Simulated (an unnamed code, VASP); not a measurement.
**Cross-check of SiO2 (amorphous SiO2) between VASP and the unnamed code**

One calculation is typed for both programs; each brings its own data sets. How far apart do they land? Of the first pair: The structure shown is the start of the unnamed-code relaxation below; VASP solves that cell, so the two are compared at the walk's first step.

Method: plane waves, with VASP 6.6.1 beside it; PBE, in the unnamed code.

## Step 1: Set-up

The cell holds 90 atoms: 30 Si and 60 O. Its edges and angles: a = 11.081 Å, b = 11.081 Å, c = 11.081 Å, α = 90.0°, β = 90.0°, γ = 90.0°. 90 atoms (30 Si, 60 O) packed at random and pushed apart as soft spheres at 2.2 g/cm^3; MD (Langevin at fixed volume unless said) with the MACE-MP-0b2 small potential (Batatia et al., arXiv:2401.00096), steps of 1.5 fs: 0.525 ps at 3200 K, 3200 to 1920 K in 0.525 ps, 1920 to 300 K in 1.5 ps; then atoms relaxed.

## Step 2: unnamed code: relaxation, PBE

The unnamed code runs on its default PAW (the set named soft_2) files.

The two programs are compared at the cell with which this relaxation starts, whose forces are those of its first step.

File input.yaml:

```yaml
crystal:
  lattice:
    - [11.08068, 0.0, 0.0]
    - [0.0, 11.08068, 0.0]
    - [0.0, 0.0, 11.08068]
  atoms:
    - { symbol: Si, position: [0.3623, 0.77863, 0.70925] }
    - { symbol: Si, position: [0.51276, 0.001, 0.41606] }
    - { symbol: Si, position: [0.51962, 0.75218, 0.11243] }
    - { symbol: Si, position: [0.06044, 0.11748, 0.6407] }
    - { symbol: Si, position: [0.9759, 0.63842, 0.53969] }
    - { symbol: Si, position: [0.91044, 0.55734, 0.29906] }
    - { symbol: Si, position: [0.94349, 0.89083, 0.66506] }
    - { symbol: Si, position: [0.51515, 0.73422, 0.4896] }
    - { symbol: Si, position: [0.18174, 0.23753, 0.4605] }
    - { symbol: Si, position: [0.17117, 0.04667, 0.02708] }
    - { symbol: Si, position: [0.62518, 0.57689, 0.32141] }
    - { symbol: Si, position: [0.93663, 0.89298, 0.9435] }
    - { symbol: Si, position: [0.22069, 0.40573, 0.86528] }
    - { symbol: Si, position: [0.1988, 0.47858, 0.59118] }
    - { symbol: Si, position: [0.38469, 0.99552, 0.19605] }
    - { symbol: Si, position: [0.06361, 0.30546, 0.05521] }
    - { symbol: Si, position: [0.67065, 0.14043, 0.86214] }
    - { symbol: Si, position: [0.77901, 0.29494, 0.06757] }
    - { symbol: Si, position: [0.83463, 0.496, 0.913] }
    - { symbol: Si, position: [0.42024, 0.16714, 0.58755] }
    - { symbol: Si, position: [0.79468, 0.49264, 0.7068] }
    - { symbol: Si, position: [0.60993, 0.12158, 0.20416] }
    - { symbol: Si, position: [0.67418, 0.9456, 0.01874] }
    - { symbol: Si, position: [0.80423, 0.10077, 0.63833] }
    - { symbol: Si, position: [0.01818, 0.65481, 0.04789] }
    - { symbol: Si, position: [0.37279, 0.5382, 0.39631] }
    - { symbol: Si, position: [0.29568, 0.64682, 0.96548] }
    - { symbol: Si, position: [0.2771, 0.16158, 0.80881] }
    - { symbol: Si, position: [0.14053, 0.41663, 0.2803] }
    - { symbol: Si, position: [0.62791, 0.29418, 0.64823] }
    - { symbol: O, position: [0.76244, 0.20345, 0.95636] }
    - { symbol: O, position: [0.48167, 0.72908, 0.63643] }
    - { symbol: O, position: [0.12994, 0.4099, 0.13495] }
    - { symbol: O, position: [0.60624, 0.25088, 0.78912] }
    - { symbol: O, position: [0.49598, 0.29355, 0.58701] }
    - { symbol: O, position: [0.00401, 0.44631, 0.33401] }
    - { symbol: O, position: [0.32799, 0.71112, 0.83379] }
    - { symbol: O, position: [0.75843, 0.58688, 0.81989] }
    - { symbol: O, position: [0.55839, 0.86365, 0.43828] }
    - { symbol: O, position: [0.11477, 0.59042, 0.54738] }
    - { symbol: O, position: [0.928, 0.17664, 0.66142] }
    - { symbol: O, position: [0.12354, 0.17473, 0.07784] }
    - { symbol: O, position: [0.67894, 0.00208, 0.15411] }
    - { symbol: O, position: [0.60626, 0.09417, 0.34857] }
    - { symbol: O, position: [0.17509, 0.27914, 0.32102] }
    - { symbol: O, position: [0.33481, 0.49239, 0.53305] }
    - { symbol: O, position: [0.45386, 0.86924, 0.16885] }
    - { symbol: O, position: [0.28913, 0.50264, 0.95028] }
    - { symbol: O, position: [0.5029, 0.48705, 0.33876] }
    - { symbol: O, position: [0.16231, 0.68498, 0.02101] }
    - { symbol: O, position: [0.15416, 0.18373, 0.73103] }
    - { symbol: O, position: [0.26441, 0.06292, 0.91503] }
    - { symbol: O, position: [0.94276, 0.77649, 0.02906] }
    - { symbol: O, position: [0.28834, 0.88191, 0.65584] }
    - { symbol: O, position: [0.59128, 0.6694, 0.21051] }
    - { symbol: O, position: [0.06088, 0.97654, 0.6744] }
    - { symbol: O, position: [0.20035, 0.47467, 0.7371] }
    - { symbol: O, position: [0.83977, 0.9662, 0.58576] }
    - { symbol: O, position: [0.39637, 0.68435, 0.41401] }
    - { symbol: O, position: [0.92513, 0.65752, 0.40408] }
    - { symbol: O, position: [0.05606, 0.97189, 0.97629] }
    - { symbol: O, position: [0.41156, 0.67438, 0.05041] }
    - { symbol: O, position: [0.25397, 0.50844, 0.31175] }
    - { symbol: O, position: [0.46833, 0.11329, 0.15402] }
    - { symbol: O, position: [0.50287, 0.05368, 0.55009] }
    - { symbol: O, position: [0.76324, 0.52362, 0.29269] }
    - { symbol: O, position: [0.09048, 0.1301, 0.49649] }
    - { symbol: O, position: [0.59172, 0.03774, 0.93416] }
    - { symbol: O, position: [0.97659, 0.61401, 0.18169] }
    - { symbol: O, position: [0.68457, 0.24725, 0.17295] }
    - { symbol: O, position: [0.96227, 0.55394, 0.95645] }
    - { symbol: O, position: [0.68077, 0.43054, 0.63891] }
    - { symbol: O, position: [0.61991, 0.80794, 0.0174] }
    - { symbol: O, position: [0.38299, 0.12143, 0.72009] }
    - { symbol: O, position: [0.09324, 0.35093, 0.91791] }
    - { symbol: O, position: [0.38301, 0.00041, 0.3437] }
    - { symbol: O, position: [0.92317, 0.29367, 0.09939] }
    - { symbol: O, position: [0.31514, 0.29414, 0.85974] }
    - { symbol: O, position: [0.25076, 0.98739, 0.13653] }
    - { symbol: O, position: [0.81301, 0.95905, 0.97863] }
    - { symbol: O, position: [0.31666, 0.19373, 0.48991] }
    - { symbol: O, position: [0.86251, 0.39782, 0.80204] }
    - { symbol: O, position: [0.97386, 0.76969, 0.59609] }
    - { symbol: O, position: [0.62948, 0.64586, 0.45407] }
    - { symbol: O, position: [0.71476, 0.19845, 0.57413] }
    - { symbol: O, position: [0.14151, 0.35383, 0.54175] }
    - { symbol: O, position: [0.9181, 0.85251, 0.80428] }
    - { symbol: O, position: [0.74342, 0.06095, 0.76465] }
    - { symbol: O, position: [0.88662, 0.54533, 0.60845] }
    - { symbol: O, position: [0.75491, 0.43558, 0.02308] }
kpoints:
  mp_grid: { grid: [1, 1, 1] }
hamiltonian:
  xc: pbe
scf:
  occupations: { method: fermi_dirac, width: 0.025 }
output:
  forces: true
relax:
  f_tol: 0.04
  max_steps: 250
  cell: {}
```

Run with:

```
$ dft run input.yaml --threads 4 --pin off --max-ram 8192MiB --backend cpu --events-out ev --progress --plain --runs-dir out
```

Numbers of over 12 decimals in the logs are rounded to 6 here.

What it wrote:

```text
Engine: dft, aarch64-unknown-linux-gnu
Pseudopotentials: kind: paw
Pseudopotential: Si, paw, valence charge 4, recommended cutoff 420 eV (normal), Si.paw
Pseudopotential: O, paw, valence charge 6, recommended cutoff 420 eV (normal), O.paw
Functional definition: PBE
  parameter kappa = 0.804
  parameter beta = 0.066725
  exchange = pbe_x(kappa = kappa, mu = beta*pi^2/3)
  correlation = pbe_c(beta = beta)
Crystal: 90 atoms, lattice volume = 1360.502 Å³
Basis set: ecut = 420 eV, 26745 PW (Γ), exchange–correlation on 150×150×150 points (8 copies of the dense FFT grid, shifted against one another)
Bands: 330, of which v1, the nominal top of the filled ones, is band 240 counted from 1 (239 counted from 0)
Symmetry: 1 space group operations
Space group: P1 (ITA 1), of the structure as read, at distance tolerance 1.1e-4 Å
k-points: 1
Non-local potential: Si, projectors of the file, l = 0: 2, l = 1: 2, l = 2: 2
Non-local potential: O, projectors of the file, l = 0: 2, l = 1: 2, l = 2: 1
PAW form: soft (Blöchl's): semilocal exchange-correlation on the pseudo side does not see the compensation charge
PAW one-centre angular grid: Si, 110 points (default); XC on 64 Gauss nodes
PAW one-centre angular grid: O, 110 points (default); XC on 64 Gauss nodes
Initial density: superposition of atomic densities (neutral atoms: chi_scale 0, normalization atom), corrected by the library's trained network
Initial wavefunctions: pseudopotential atomic-orbital guess
Functional: x = pbe(κ = 0.804, μ = 0.219515), c = pbe(β = 0.066725)
SCF iter   1: F=—  HF=-53209.250789 eV  |F-HF|=—  |Δ(HF+E_count)|=         —  Δρ=2.58e-3  dr2=1.28e-1  ethr=1.77e-3  ⟨swp⟩=7.0  Hψ=1651  notcnv=0  defer=50
preconditioner: auto → Resta (q_TF=auto, 2.293 Å⁻¹)  ε∞=2.9  [insulator: Δε(μ)=4.052 eV  Ē_g=16.210 eV  σ=0.025 eV  W_gap=1.00  n_scr=256 (ndim 8)  ℏωp=22.1 eV  f_vac=0.256  D(μ)=0.00/eV (n_scr^D=0)  ε∞_Penn≈2.9  vacuum switching on, ρ_ref=1.9e-2 e/Å³]
SCF iter   2: F=—  HF=-53209.236237 eV  |F-HF|=—  |Δ(HF+E_count)|=   1.46e-2  Δρ=1.34e-3  dr2=2.33e-2  ethr=2.67e-5  ⟨swp⟩=2.0  Hψ=565  notcnv=0  defer=86
SCF iter   3: F=—  HF=-53209.239311 eV  |F-HF|=—  |Δ(HF+E_count)|=   3.07e-3  Δρ=6.46e-4  dr2=7.03e-3  ethr=4.86e-6  ⟨swp⟩=2.0  Hψ=430  notcnv=0  defer=86
SCF iter   4: F=—  HF=-53209.239193 eV  |F-HF|=—  |Δ(HF+E_count)|=   1.18e-4  Δρ=3.37e-4  dr2=1.43e-3  ethr=1.47e-6  ⟨swp⟩=3.0  Hψ=432  notcnv=0  defer=86
SCF iter   5: F=—  HF=-53209.239044 eV  |F-HF|=—  |Δ(HF+E_count)|=   1.49e-4  Δρ=1.04e-4  dr2=1.26e-4  ethr=2.98e-7  ⟨swp⟩=2.0  Hψ=425  notcnv=0  defer=86
SCF iter   6: F=—  HF=-53209.239075 eV  |F-HF|=—  |Δ(HF+E_count)|=   3.13e-5  Δρ=3.37e-5  dr2=1.05e-5  ethr=2.62e-8  ⟨swp⟩=2.0  Hψ=426  notcnv=0  defer=86
SCF iter   7: F=—  HF=-53209.237055 eV  |F-HF|=—  |Δ(HF+E_count)|=   2.02e-3  Δρ=1.16e-5  dr2=1.12e-6  ethr=2.19e-9  ⟨swp⟩=2.0  Hψ=570  notcnv=0  defer=86
SCF iter   8: F=—  HF=-53209.237056 eV  |F-HF|=—  |Δ(HF+E_count)|=   6.45e-7  Δρ=3.50e-6  dr2=1.29e-7  ethr=2.34e-10  ⟨swp⟩=2.0  Hψ=481  notcnv=0  defer=86
SCF iter   9: F=-53209.237056 eV  HF=-53209.237056 eV  |F-HF|=6.98e-9  |Δ(HF+E_count)|=   3.21e-8  Δρ=1.40e-6  dr2=2.03e-8  ethr=2.08e-11  ⟨swp⟩=4.0  Hψ=996  notcnv=0
SCF 1 converged in 9 iterations: F = -53209.237056 eV  dr2 = 2.03e-8
  greatest PAW one-centre occupation: 0.877 electrons in one spin orbital (limit 2), on the O atom at site 53 (counted from 0), in its partial waves of l = 0
relax step   1: F+E_penalty+E_count = -53209.23705599 eV  Δ(F+E_penalty+E_count) = +0.000e0 eV  max|allowed force component| = 2.245e-1 eV/Å  Δτ_max = 0.0000 Å  P = +2.208 GPa  Ω = 1360.502 Å³  (9 SCF iters, dr2 threshold 1.00e-7 eV, accepted)
Crystal: 90 atoms, lattice volume = 1399.202 Å³
Basis set: ecut = 420 eV, 27355 PW (Γ), exchange–correlation on 150×150×150 points (8 copies of the dense FFT grid, shifted against one another)
Initial density: handed on by an earlier stage of this run
Initial wavefunctions: those handed on with the density
iter 1 solved again at ethr=1.83e-4 eV; its pass at ethr=3.10e-3 eV (dr2=8.78e-1 eV) is discarded
SCF iter   1: F=—  HF=-53210.574179 eV  |F-HF|=—  |Δ(HF+E_count)|=         —  Δρ=1.05e-2  dr2=8.89e-1  ethr=1.83e-4  ⟨swp⟩=8.0  Hψ=1607  notcnv=0
preconditioner: auto → Resta (q_TF=auto, 2.283 Å⁻¹)  ε∞=2.8  [insulator: Δε(μ)=3.809 eV  Ē_g=16.126 eV  σ=0.025 eV  W_gap=1.00  n_scr=258 (ndim 8)  ℏωp=21.7 eV  f_vac=0.273  D(μ)=0.00/eV (n_scr^D=0)  ε∞_Penn≈2.8  vacuum switching on, ρ_ref=1.9e-2 e/Å³]
SCF iter   2: F=—  HF=-53210.440244 eV  |F-HF|=—  |Δ(HF+E_count)|=   1.34e-1  Δρ=5.56e-3  dr2=2.17e-1  ethr=1.83e-4  ⟨swp⟩=7.0  Hψ=466  notcnv=0
SCF iter   3: F=—  HF=-53210.443245 eV  |F-HF|=—  |Δ(HF+E_count)|=   3.00e-3  Δρ=2.29e-3  dr2=6.07e-2  ethr=4.51e-5  ⟨swp⟩=3.0  Hψ=567  notcnv=0  defer=86
[...]
atom  77  O      0.00419371    -0.00210657    -0.00276895
  atom  78  O     -0.00039500     0.00224500    -0.00212069
  atom  79  O      0.00182060    -0.00001773     0.00124895
  atom  80  O      0.00487617     0.00166819     0.00001996
  atom  81  O      0.00008277    -0.00429909    -0.00171117
  atom  82  O      0.00107606     0.00684511    -0.00301622
  atom  83  O     -0.00207690    -0.00679962    -0.00226809
  atom  84  O     -0.00074668    -0.00002788     0.00111779
  atom  85  O     -0.00477368    -0.00199844    -0.00027951
  atom  86  O      0.00007268    -0.00200493     0.00170906
  atom  87  O     -0.00136624    -0.00062547    -0.00027016
  atom  88  O     -0.00085903     0.00151153     0.00015373
  atom  89  O      0.00087781     0.00149867    -0.00296370
  atom  90  O      0.00362306     0.00600135    -0.00225514
  max |Σ_I F_I| component: 4.27e-5 eV/Å
--- Stress (GPa, compression-positive) ---
       -0.006092       0.003249      -0.000819
        0.003251      -0.016294      -0.005967
       -0.000818      -0.005969      -0.010396
  P = ⅓ Tr σ = -0.0109 GPa (-0.109 kbar)
--- Relaxed structure (31 steps of the walk, 28 accepted, 3 SCFs on fresh bases) ---
  F+E_penalty+E_count = -53212.65809013 eV   max|allowed force component| = 1.391e-2 eV/Å   (the final SCF, on the basis selected at the relaxed cell)
  cell:  # Å, volume = 1487.6741 Å³
    - [10.612912, -0.479009, 0.179258]
    - [-0.479009, 12.086202, 0.255999]
    - [0.179258, 0.255999, 11.627600]
  atoms:
    - { symbol: Si, position: [0.403508, 0.784986, 0.741891] }
    - { symbol: Si, position: [0.463963, 0.00541201, 0.402955] }
    - { symbol: Si, position: [0.495494, 0.757871, 0.114911] }
    - { symbol: Si, position: [0.077979, 0.105799, 0.655588] }
    - { symbol: Si, position: [0.976246, 0.648078, 0.549927] }
    - { symbol: Si, position: [0.909537, 0.585107, 0.302029] }
    - { symbol: Si, position: [0.970545, 0.884668, 0.660664] }
    - { symbol: Si, position: [0.481274, 0.753860, 0.484530] }
    - { symbol: Si, position: [0.166021, 0.275980, 0.488721] }
    - { symbol: Si, position: [0.178292, 0.063514, 0.013431] }
    - { symbol: Si, position: [0.611585, 0.620739, 0.325243] }
    - { symbol: Si, position: [0.952023, 0.896648, 0.931744] }
    - { symbol: Si, position: [0.237207, 0.408323, 0.865152] }
    - { symbol: Si, position: [0.185569, 0.484591, 0.607799] }
    - { symbol: Si, position: [0.359876, 0.973965, 0.182517] }
    - { symbol: Si, position: [0.079078, 0.295366, 0.063542] }
    - { symbol: Si, position: [0.681438, 0.115852, 0.854522] }
    - { symbol: Si, position: [0.787943, 0.259569, 0.044480] }
    - { symbol: Si, position: [0.826493, 0.481490, 0.910383] }
    - { symbol: Si, position: [0.419181, 0.194870, 0.568594] }
    - { symbol: Si, position: [0.809743, 0.476228, 0.708112] }
    - { symbol: Si, position: [0.606009, 0.091107, 0.190507] }
    - { symbol: Si, position: [0.673344, 0.940674, 0.019545] }
    - { symbol: Si, position: [0.810962, 0.059919, 0.651354] }
    - { symbol: Si, position: [0.00321968, 0.662430, 0.044231] }
    - { symbol: Si, position: [0.350742, 0.556326, 0.399297] }
    - { symbol: Si, position: [0.294640, 0.630799, 0.960400] }
    - { symbol: Si, position: [0.297719, 0.182970, 0.804964] }
    - { symbol: Si, position: [0.120365, 0.424345, 0.283908] }
    - { symbol: Si, position: [0.671828, 0.253723, 0.637087] }
    - { symbol: O, position: [0.786775, 0.181107, 0.933866] }
    - { symbol: O, position: [0.448294, 0.727768, 0.624428] }
    - { symbol: O, position: [0.133693, 0.389287, 0.150835] }
    - { symbol: O, position: [0.631682, 0.215626, 0.772355] }
    - { symbol: O, position: [0.550931, 0.273858, 0.559751] }
    - { symbol: O, position: [-0.020262, 0.468100, 0.311593] }
    - { symbol: O, position: [0.328825, 0.695572, 0.833091] }
    - { symbol: O, position: [0.720902, 0.521460, 0.815774] }
    - { symbol: O, position: [0.501057, 0.885975, 0.455649] }
    - { symbol: O, position: [0.104934, 0.590235, 0.579404] }
    - { symbol: O, position: [0.936529, 0.125731, 0.700278] }
    - { symbol: O, position: [0.141558, 0.176870, 0.073660] }
    - { symbol: O, position: [0.682562, -0.013832, 0.150069] }
    - { symbol: O, position: [0.584572, 0.073664, 0.330613] }
    - { symbol: O, position: [0.137954, 0.308891, 0.356540] }
    - { symbol: O, position: [0.317787, 0.502367, 0.529705] }
    - { symbol: O, position: [0.413833, 0.852679, 0.168102] }
    - { symbol: O, position: [0.310048, 0.500158, 0.943248] }
    - { symbol: O, position: [0.490783, 0.524745, 0.349813] }
    - { symbol: O, position: [0.150439, 0.644983, 0.00795284] }
    - { symbol: O, position: [0.161170, 0.175874, 0.745072] }
    - { symbol: O, position: [0.290954, 0.096689, 0.915967] }
    - { symbol: O, position: [0.982466, 0.789787, 0.010297] }
    - { symbol: O, position: [0.425033, 0.908750, 0.762146] }
[...]
- { symbol: O, position: [0.993006, 0.772707, 0.596310] }
    - { symbol: O, position: [0.609802, 0.697820, 0.440033] }
    - { symbol: O, position: [0.742372, 0.153217, 0.575524] }
    - { symbol: O, position: [0.109689, 0.370035, 0.568541] }
    - { symbol: O, position: [0.943451, 0.859501, 0.798514] }
    - { symbol: O, position: [0.724950, 0.024401, 0.765828] }
    - { symbol: O, position: [0.856504, 0.576215, 0.615563] }
    - { symbol: O, position: [0.761259, 0.386770, 0.0029114] }
```

The job ended after 7.9 min (4 threads of Arm Neoverse V1, shared host; peak memory 1.6 GiB).

Reading the cycles: dr2 is the Hartree energy of the density residual (eV), the measure of convergence; HF is the Harris–Foulkes estimate of the energy, which meets the free energy F at convergence.

[end of part 1 of 2]

[Lines on the potential files, build, host, timing and source positions are cut from VASP's logs without a mark.]

[Logs are printed without paths, hosts, clocks, repeated set-up lines and the standing remarks that a program may print on its own settings, such as how far it seeks lower states.]

[Hosts, paths, dates, database ids (printed as entryN), source tags and the programs' standing remarks are cut or masked in the printed files.]

[VASP runs that did not converge can be left out without a line of their own.]
